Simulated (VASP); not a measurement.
Input of a VASP 6.6.1 run:

Contents of INCAR:

```
  ALGO = Fast
  EDIFF = 1E-6
  ENCUT = 520
  GGA = PE
  ISIF = 2
  ISMEAR = 0
  LASPH = T
  LCHARG = T
  LELF = T
  LREAL = Auto
  LVHAR = T
  LWAVE = F
  NBANDS = 98
  NELM = 100
  PREC = Accurate
  SIGMA = 0.1
```

File KPOINTS:

```
k-points
0
Gamma
  2 3 3
```

POSCAR

```
Mo7Ir8
1.0
    8.9565220000      0.0000000000      0.0000000000
    0.0000000000      5.5652180000      0.0000000000
    0.0000000000      0.0000000000      4.8574310000
Ir Mo
8 7
Direct
    0.1254222342      0.2483013244      0.6723055870
    0.3870816149      0.2483000666      0.3200936874
    0.1254253604      0.7483036603      0.6829789245
    0.3641895816      0.7483020432      0.3276950306
    0.6254207828      0.2483239650      0.7697966271
    0.8637663146      0.2482998869      0.3200984224
    0.6254157585      0.7483173166      0.6154621651
    0.8866564499      0.7483020432      0.3277092356
    0.1254215643      0.0009164061      0.1800562890
    0.3725351202     -0.0014878123      0.8376870407
    0.1254215643      0.4957187661      0.1800762584
    0.3725239552      0.4980974690      0.8377010399
    0.8783091249     -0.0014858358      0.8376810705
    0.6254315012      0.7482973713      0.1149821789
    0.8783201783      0.4980954924      0.8376952755
```

Potentials or basis: VASP PAW PBE potentials, release 64 (Ir, Mo_sv).

Command:

```console
$ cat potpaw_PBE.64/Ir/POTCAR potpaw_PBE.64/Mo_sv/POTCAR > POTCAR
$ mpirun -np 1 vasp_std > vasp.out
```

Task: What does it give for the pressure?

Result: -5.4 GPa.

Task: Estimate the largest force.

Result: 0.032 eV/Å.

Forces in eV/Å, atoms in the order of the input:
```
Ir   0.001  0.001 -0.010
Ir   0.022  0.000  0.010
Ir   0.000  0.000 -0.002
Ir   0.007  0.000  0.005
Ir   0.000  0.000 -0.003
Ir  -0.022  0.001  0.010
Ir   0.000  0.001  0.032
Ir  -0.007  0.001  0.005
Mo  -0.001  0.005 -0.008
Mo  -0.013 -0.011  0.000
Mo  -0.001 -0.007 -0.008
Mo  -0.012  0.010 -0.001
Mo   0.013 -0.012 -0.001
Mo  -0.001 -0.001 -0.025
Mo   0.012  0.011 -0.002
```

Caveat: the k mesh is coarse (spacing up to 0.43 Å⁻¹), so the values aren't converged. The run has no spin-orbit coupling, so splittings on Ir are missing.

The PBE single point behind this (15 atoms in its input) took 12 min of wall time on one MPI rank of Intel Xeon 6975P-C (Granite Rapids). The host was shared, so the time is rough.
